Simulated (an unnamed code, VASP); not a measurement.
**Cross-check of SnS between VASP and the unnamed code**

Aim: how closely do two programs agree when they are given the same cell, functional and k mesh?

Calculated with the unnamed code; plane waves, with VASP 6.6.1 beside it; elastic constants at PBEsol.

### 1. Set-up

It takes space group Fm-3m (No. 225, cubic). The conventional cell has a = 5.727 Å, b = 5.727 Å, c = 5.727 Å, α = 90.00°, β = 90.00°, γ = 90.00°. Nearest to Sn lie 6 S at 2.86 Å. Nearest to S lie 6 Sn at 2.86 Å. Farther neighbours and most contacts between anions are not listed.

Coordinates:

```cif
data_structure
_symmetry_space_group_name_H-M 'Fm-3m'
_symmetry_Int_Tables_number 225
_cell_length_a 5.7266
_cell_length_b 5.7266
_cell_length_c 5.7266
_cell_angle_alpha 90.000
_cell_angle_beta 90.000
_cell_angle_gamma 90.000
_cell_volume 187.80
loop_
_atom_site_label
_atom_site_type_symbol
_atom_site_symmetry_multiplicity
_atom_site_Wyckoff_symbol
_atom_site_fract_x
_atom_site_fract_y
_atom_site_fract_z
_atom_site_occupancy
Sn1 Sn 4 b 0.50000 0.00000 0.00000 1
S1 S 4 a 0.00000 0.00000 0.00000 1
```

### 2. The unnamed code: elastic constants, PBEsol

The unnamed code runs on its default PAW (the set named soft_2) files.

Elastic constants are differences of stresses under small strains, so they test the stress and the mesh.

The input, input.yaml:

```yaml
crystal:
  lattice:
    - [0.0, 2.8633114661, 2.8633114661]
    - [2.8633114661, 0.0, 2.8633114661]
    - [2.8633114661, 2.8633114661, 0.0]
  atoms:
    - { symbol: Sn, position: [0.5, 0.5, 0.5] }
    - { symbol: S, position: [0.0, 0.0, 0.0] }
hamiltonian:
  xc: pbesol
  pseudopotentials: { kind: paw }
kpoints:
  mp_grid: { grid: [8, 8, 8] }
scf:
  occupations: { method: gaussian, width: 0.03 }
elastic:
  mode: relaxed_ion
  stencil: two_point
output:
  forces: true
  stress: true
```

Launch:

```bash
$ dft run input.yaml --threads 4 --pin off --max-ram 9216MiB --backend cpu --events-out ev --progress --plain --runs-dir out
```

Numbers of over 12 decimals in the logs are rounded to 6 here.

The log of the run:

```text
Engine: dft, aarch64-unknown-linux-gnu
Pseudopotentials: kind: paw
Pseudopotential: Sn, paw, valence charge 14, recommended cutoff 420 eV (normal), Sn.paw
Pseudopotential: S, paw, valence charge 6, recommended cutoff 420 eV (normal), S.paw
Functional definition: PBEsol
  exchange = pbesol_x
  correlation = pbesol_c
Crystal: 2 atoms, lattice volume = 46.950 Å³
Basis set: ecut = 420 eV, 941 PW (Γ), exchange–correlation on 60×60×60 points (8 copies of the dense FFT grid, shifted against one another)
Bands: 14, of which v1, the nominal top of the filled ones, is band 10 counted from 1 (9 counted from 0)
Symmetry: 48 space group operations
Space group: Fm-3m (ITA 225), of the structure as read, at distance tolerance 3.6e-5 Å
k-points: 29 of 512
Non-local potential: Sn, projectors of the file, l = 0: 2, l = 1: 2, l = 2: 2, l = 3: 2
Non-local potential: S, projectors of the file, l = 0: 2, l = 1: 2, l = 2: 2
PAW form: soft (Blöchl's): semilocal exchange-correlation on the pseudo side does not see the compensation charge
PAW frozen core: Sn, regenerated for the run's functional, and the local potential with it (the file was generated under x = pbe(κ = 0.804, μ = 0.219515), c = pbe(β = 0.066725))
PAW frozen core: S, regenerated for the run's functional, and the local potential with it (the file was generated under x = pbe(κ = 0.804, μ = 0.219515), c = pbe(β = 0.066725))
PAW one-centre angular grid: Sn, 590 points (default); XC on 64 Gauss nodes
PAW one-centre angular grid: S, 110 points (default); XC on 64 Gauss nodes
Initial density: superposition of atomic densities (neutral atoms: chi_scale 0, normalization atom), corrected by the library's trained network
Initial wavefunctions: pseudopotential atomic-orbital guess
Functional: x = pbesol(κ = 0.804, μ = 0.123457), c = pbesol(β = 0.046)
SCF iter   1: F=—  HF=-6835.574651 eV  |F-HF|=—  |Δ(HF+E_count)|=         —  Δρ=5.07e-3  dr2=2.10e-2  ethr=1.77e-3  ⟨swp⟩=6.0  Hψ=2395  notcnv=0
preconditioner: auto → none  [insulator: Δε(μ)=0.722 eV  Ē_g=17.583 eV  σ=0.030 eV  W_gap=1.00  n_scr=14 (ndim 8)  ℏωp=24.2 eV  f_vac=0.000  D(μ)=0.00/eV (n_scr^D=0)  ε∞_Penn≈2.9]
SCF iter   2: F=—  HF=-6835.567586 eV  |F-HF|=—  |Δ(HF+E_count)|=   7.06e-3  Δρ=2.06e-3  dr2=3.75e-3  ethr=1.05e-4  ⟨swp⟩=2.3  Hψ=846  notcnv=0
SCF iter   3: F=—  HF=-6835.566557 eV  |F-HF|=—  |Δ(HF+E_count)|=   1.03e-3  Δρ=3.23e-4  dr2=6.11e-5  ethr=1.88e-5  ⟨swp⟩=2.1  Hψ=506  notcnv=0
SCF iter   4: F=—  HF=-6835.566556 eV  |F-HF|=—  |Δ(HF+E_count)|=   1.08e-6  Δρ=5.51e-5  dr2=1.60e-6  ethr=3.05e-7  ⟨swp⟩=2.9  Hψ=686  notcnv=0
SCF iter   5: F=—  HF=-6835.566557 eV  |F-HF|=—  |Δ(HF+E_count)|=   1.22e-6  Δρ=2.41e-5  dr2=2.79e-7  ethr=7.98e-9  ⟨swp⟩=2.0  Hψ=696  notcnv=0
SCF iter   6: F=—  HF=-6835.566557 eV  |F-HF|=—  |Δ(HF+E_count)|=   1.54e-7  Δρ=3.99e-6  dr2=6.48e-9  ethr=1.40e-9  ⟨swp⟩=2.0  Hψ=689  notcnv=0
SCF iter   7: F=—  HF=-6835.566557 eV  |F-HF|=—  |Δ(HF+E_count)|=   1.78e-9  Δρ=6.52e-7  dr2=1.89e-10  ethr=3.24e-11  ⟨swp⟩=2.0  Hψ=691  notcnv=0
SCF iter   8: F=—  HF=-6835.566557 eV  |F-HF|=—  |Δ(HF+E_count)|=  5.46e-11  Δρ=6.53e-8  dr2=2.01e-12  ethr=9.47e-13 (applied; sched 1.00e-12)  ⟨swp⟩=2.0  Hψ=692  notcnv=0
SCF iter   9: F=-6835.566557 eV  HF=-6835.566557 eV  |F-HF|=1.82e-12  |Δ(HF+E_count)|=  9.09e-13  Δρ=4.11e-9  dr2=1.08e-14  ethr=1.00e-12  ⟨swp⟩=5.0  Hψ=1493  notcnv=0
SCF 1 converged in 9 iterations: F = -6835.566557 eV  dr2 = 1.08e-14
  greatest PAW one-centre occupation: 0.993 electrons in one spin orbital (limit 2), on the Sn atom at site 0 (counted from 0), in its partial waves of l = 2
Crystal: 2 atoms, lattice volume = 46.856 Å³
Symmetry: 16 space group operations
k-points: 59 of 512
Initial density: handed on by an earlier stage of this run
Initial wavefunctions: those handed on with the density
iter 1 solved again at ethr=3.00e-8 eV; its pass at ethr=3.10e-3 eV (dr2=6.00e-6 eV) is discarded
[...]
preconditioner: auto → none  [insulator: Δε(μ)=0.706 eV  Ē_g=17.617 eV  σ=0.030 eV  W_gap=1.00  n_scr=14 (ndim 8)  ℏωp=24.3 eV  f_vac=0.000  D(μ)=0.00/eV (n_scr^D=0)  ε∞_Penn≈2.9]
[...]
SCF 2 converged in 6 iterations: F = -6835.566215 eV  dr2 = 5.59e-14
Crystal: 2 atoms, lattice volume = 47.044 Å³
[...]
preconditioner: auto → none  [insulator: Δε(μ)=0.701 eV  Ē_g=17.603 eV  σ=0.030 eV  W_gap=1.00  n_scr=14 (ndim 8)  ℏωp=24.2 eV  f_vac=0.000  D(μ)=0.00/eV (n_scr^D=0)  ε∞_Penn≈2.9]
[...]
SCF 3 converged in 4 iterations: F = -6835.566708 eV  dr2 = 4.21e-14
Symmetry: 8 space group operations
k-points: 95 of 512
[...]
preconditioner: auto → none  [insulator: Δε(μ)=0.690 eV  Ē_g=17.609 eV  σ=0.030 eV  W_gap=1.00  n_scr=14 (ndim 8)  ℏωp=24.2 eV  f_vac=0.000  D(μ)=0.00/eV (n_scr^D=0)  ε∞_Penn≈2.9]
SCF iter   2: F=—  HF=-6835.566543 eV  |F-HF|=—  |Δ(HF+E_count)|=   4.14e-6  Δρ=1.41e-5  dr2=6.52e-8  ethr=1.75e-9  ⟨swp⟩=1.1  Hψ=1339  notcnv=0
SCF iter   3: F=—  HF=-6835.566544 eV  |F-HF|=—  |Δ(HF+E_count)|=   2.56e-8  Δρ=1.76e-6  dr2=8.59e-10  ethr=3.26e-10  ⟨swp⟩=2.3  Hψ=1775  notcnv=0
SCF iter   4: F=—  HF=-6835.566544 eV  |F-HF|=—  |Δ(HF+E_count)|=  6.65e-10  Δρ=1.06e-7  dr2=3.07e-12  ethr=4.30e-12  ⟨swp⟩=2.3  Hψ=1850  notcnv=0
SCF iter   5: F=—  HF=-6835.566544 eV  |F-HF|=—  |Δ(HF+E_count)|=  9.09e-13  Δρ=2.59e-8  dr2=1.92e-13  ethr=1.00e-12  ⟨swp⟩=5.1  Hψ=5032  notcnv=0
SCF iter   6: F=-6835.566544 eV  HF=-6835.566544 eV  |F-HF|=3.64e-12  |Δ(HF+E_count)|=    0.00e0  Δρ=6.86e-9  dr2=8.06e-15  ethr=1.00e-12  ⟨swp⟩=4.3  Hψ=4152  notcnv=0
SCF 4 converged in 6 iterations: F = -6835.566544 eV  dr2 = 8.06e-15
iter 1 solved again at ethr=1.00e-12 eV; its pass at ethr=3.10e-3 eV (dr2=7.92e-11 eV) is discarded
SCF iter   1: F=—  HF=-6835.566539 eV  |F-HF|=—  |Δ(HF+E_count)|=         —  Δρ=8.42e-7  dr2=8.54e-11  ethr=1.00e-12  ⟨swp⟩=3.3  Hψ=9473  notcnv=0
SCF iter   2: F=—  HF=-6835.566544 eV  |F-HF|=—  |Δ(HF+E_count)|=   4.12e-6  Δρ=4.31e-7  dr2=1.70e-11  ethr=4.27e-13 (applied; sched 1.00e-12)  ⟨swp⟩=2.0  Hψ=1805  notcnv=0
SCF iter   3: F=—  HF=-6835.566544 eV  |F-HF|=—  |Δ(HF+E_count)|=  3.09e-11  Δρ=1.39e-7  dr2=1.15e-12  ethr=8.49e-14 (applied; sched 1.00e-12)  ⟨swp⟩=2.6  Hψ=1848  notcnv=0
SCF iter   4: F=-6835.566544 eV  HF=-6835.566544 eV  |F-HF|=9.09e-13  |Δ(HF+E_count)|=  8.19e-12  Δρ=1.29e-8  dr2=3.53e-14  ethr=1.00e-12  ⟨swp⟩=3.0  Hψ=4839  notcnv=0
SCF 5 converged in 4 iterations: F = -6835.566544 eV  dr2 = 3.53e-14
SCF converged after 9 iterations
Free energy (F): -6835.566557 eV
Harris-Foulkes:  -6835.566557 eV  (|F-HF|=1.82e-12)
Internal energy: -6835.566557 eV  (E = F + TS)
E sigma→0 (E₀):  -6835.566557 eV
Fermi energy:    9.322285 eV
--- Per-component energies (eV) ---
  E_band       = -93.002957
  E_kinetic    = 291.941603
  E_local      = -1028.472780  (includes V_loc(G=0)·N_el)
  E_nonlocal   = -2.253158
  E_hartree    = 592.130931
  E_xc         = -476.455800
  E_vxc        = -185.266463  (∫ρ·V_xc dr)
  E_paw        = -4645.305530  (= ΣΔE_a)
  E_vpaw       = -353.214017  (= ΣTr[D̂ρ^β])
  E_aug_tail   = 0.000001  (compensation charges beyond the density's cutoff)
  E_ewald      = -1567.498613
  E_core_change = 0.346789  (= ΣΔE_core)
  E_smearing   = -0.000000  (= −TS)
  E_closure    = 0.000000  (closes the sum)
  Σ components = -6835.566557   (vs F -6835.566557, Δ=0.00e0)
--- Forces (eV/Å), atoms counted from 1 ---
  atom   1  Sn     0.00000000    -0.00000000    -0.00000000
  atom   2  S     -0.00000000     0.00000000    -0.00000000
  max |Σ_I F_I| component: 7.02e-29 eV/Å
--- Stress (GPa, compression-positive) ---
        0.414574       0.000000      -0.000000
        0.000000       0.414574      -0.000000
        0.000000      -0.000000       0.414574
  P = ⅓ Tr σ = 0.4146 GPa (4.146 kbar)
--- Band table (eV; the first three rows and the last of 29) ---
  k-point 0: bands = [... 6 lower, 4.3705, 6.3675, 6.3675, 6.3675, 14.0427, 14.0427, 14.0427, 14.8719]
  k-point 1: bands = [... 6 lower, 3.5340, 6.3865, 6.3865, 7.0674, 12.8458, 13.0702, 13.0702, 15.0983]
  k-point 2: bands = [... 6 lower, 2.1851, 6.4495, 6.4495, 8.0157, 11.3940, 11.7456, 11.7456, 15.3992]
  k-point 28: bands = [... 6 lower, 1.9703, 3.7371, 3.7371, 8.0327, 10.8233, 13.5025, 13.5025, 16.8147]
--- Elastic constants: 2 strain directions × 2 members + reference (group order 48) ---
  dense FFT box of the reference and of every strained cell: 30×30×30
  strains applied: 11, 23; error gains: componentwise 1.00 (the most a stress slope's error grows in a printed constant), spectral 1.73 (1 for all six strains in a standard setting)
  C = ∂σ_k/∂η_j (tension-positive GPa; Voigt order 11 22 33 23 13 12):
       159.178     14.935     14.935     -0.000     -0.000      0.000
        14.935    159.178     14.935      0.000      0.000      0.000
        14.935     14.935    159.178      0.000      0.000      0.000
         0.000     -0.000     -0.000     19.540     -0.000      0.000
        -0.000      0.000      0.000     -0.000     19.540      0.000
         0.000     -0.000     -0.000     -0.000     -0.000     19.540
  reference stress σ⁰ (GPa):     -0.415     -0.415     -0.415      0.000      0.000     -0.000
  C* (energy form; C + prestress term) asymmetry max|C*_kj − C*_jk| = 7.105e-15 GPa — a small one proves nothing (zero by symmetry where the batch's group is 432, −43m or m−3m); a large one is finite-difference/SCF noise where every solve meets its electron count
  moduli (Voigt/Reuss/Hill, GPa): K = 63.02/63.02/63.02   G = 40.57/27.58/34.08   E = 86.62   ν = 0.271
  mechanically stable: yes (min eigenvalue of sym C = 19.54 GPa)
  strain η (Voigt 11):  stress-route row diagonal C_11 = 159.18 GPa, energy-path curvature d²(F+E_count+ΔE)/dδ²/Ω₀ = 159.12 GPa
         δ    σ_11 (GPa)             F (eV)   n_scf  n_hpsi   n_pw
    -2.000e-3      -0.7368       -6835.5662154       6   15242    941   relax 0 steps, max|allowed force component| 6.16e-30 eV/Å
     2.000e-3      -0.1001       -6835.5667079       4   12754    941   relax 0 steps, max|allowed force component| 4.67e-29 eV/Å
  strain η (Voigt 23):  stress-route row diagonal C_44 = 19.54 GPa, energy-path curvature d²(F+E_count+ΔE)/dδ²/Ω₀ = 19.73 GPa
         δ    σ_23 (GPa)             F (eV)   n_scf  n_hpsi   n_pw
    -2.000e-3      -0.0391       -6835.5665435       6   25255    941   relax 0 steps, max|allowed force component| 5.80e-29 eV/Å
     2.000e-3       0.0391       -6835.5665435       4   19719    941   relax 0 steps, max|allowed force component| 1.41e-28 eV/Å
```

The job ended after 6.9 s (4 threads of Arm Neoverse N1, shared host; peak memory 0.46 GiB).

In the SCF lines HF is the Harris–Foulkes energy and dr2 the Hartree energy of the density residual, in eV; the loop may stop once dr2 is under the threshold and the program's other checks hold. Hψ counts applications of the Hamiltonian.

The run ends at a pressure of 0.41 GPa.

[end of part 1 of 2]

[Lines on the potential files, build, host, timing and source positions are cut from VASP's logs without a mark.]

[Logs are printed without paths, hosts, clocks, repeated set-up lines and the standing remarks that a program may print on its own settings, such as how far it seeks lower states.]

[Hosts, paths, dates, database ids (printed as entryN), source tags and the programs' standing remarks are cut or masked in the printed files.]
